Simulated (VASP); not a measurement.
Runs of VASP 6.6.1 on Sc2C. It takes space group P-3m1 (No. 164, trigonal). The conventional cell has a = 3.333 Å, b = 3.333 Å, c = 5.650 Å, α = 90.00°, β = 90.00°, γ = 120.00°. Sc (site symmetry 3m) is surrounded by 3 C at 2.28 Å. C (site symmetry -3m) has 6 Sc at 2.28 Å as nearest neighbours. The cell comes from a database or a generator and needn't be the stable form of this composition.

```csv
task,level,potentials or basis,spin,cell,k mesh,cutoff (eV),smearing,optimiser,other keys,gap on the mesh (eV),pressure (GPa),largest force (eV/Å)
single point,PBE+D4,"VASP PAW PBE potentials, release 64 (Sc_sv, C_s)",off,as given,9 × 9 × 5,400,fermi-dirac 0.05 eV,-,-,none,-2.6,(a)
single point,PBE,"VASP PAW PBE potentials, release 64 (Sc_sv, C)",off,as given,9 × 9 × 5,520,gaussian 0.02 eV,-,-,none,-0.2,0.04
relaxation of cell and atoms,LDA,"VASP PAW LDA potentials, release 64 (Sc_sv, C_s)","non-collinear, ferromagnetic start",relaxed from: cell strained at random at fixed volume,7 × 7 × 4,480,fermi-dirac 0.05 eV,vasp,-,none,0.0,0.01
band structure,PBE+D2,"VASP PAW PBE potentials, release 64 (Sc_sv, C_h)",off,as given,9 × 9 × 5,900,gaussian 0.05 eV,-,-,-,(b),0.23
```

Question: Fill in the values left out.

Answer: (a) 0.03; (b) -2.1.

Caveats: this functional lacks dispersion, which binds the layers, so the pressure and a relaxed spacing across them are unreliable (some runs); the cutoff is under 1.25 times the usual one of these potentials, so pressure, stress and relaxed cells hold a basis-set (Pulay) error (some runs); atom-pairwise D2, TS and ULG terms overbind metals (some runs).

A gap of «none» marks a metal or a gap under the smearing width.

Wall times with 3 atoms in the input: PBE+D4 single point, 26 s; PBE single point, 39 s; PBE+D2 band structure, 3.3 min; LDA cell relaxation, 17 min. They ran on one MPI rank of AMD EPYC 9R45 (Zen 5). Each time covers all that its run computed. The hosts were shared with other jobs.
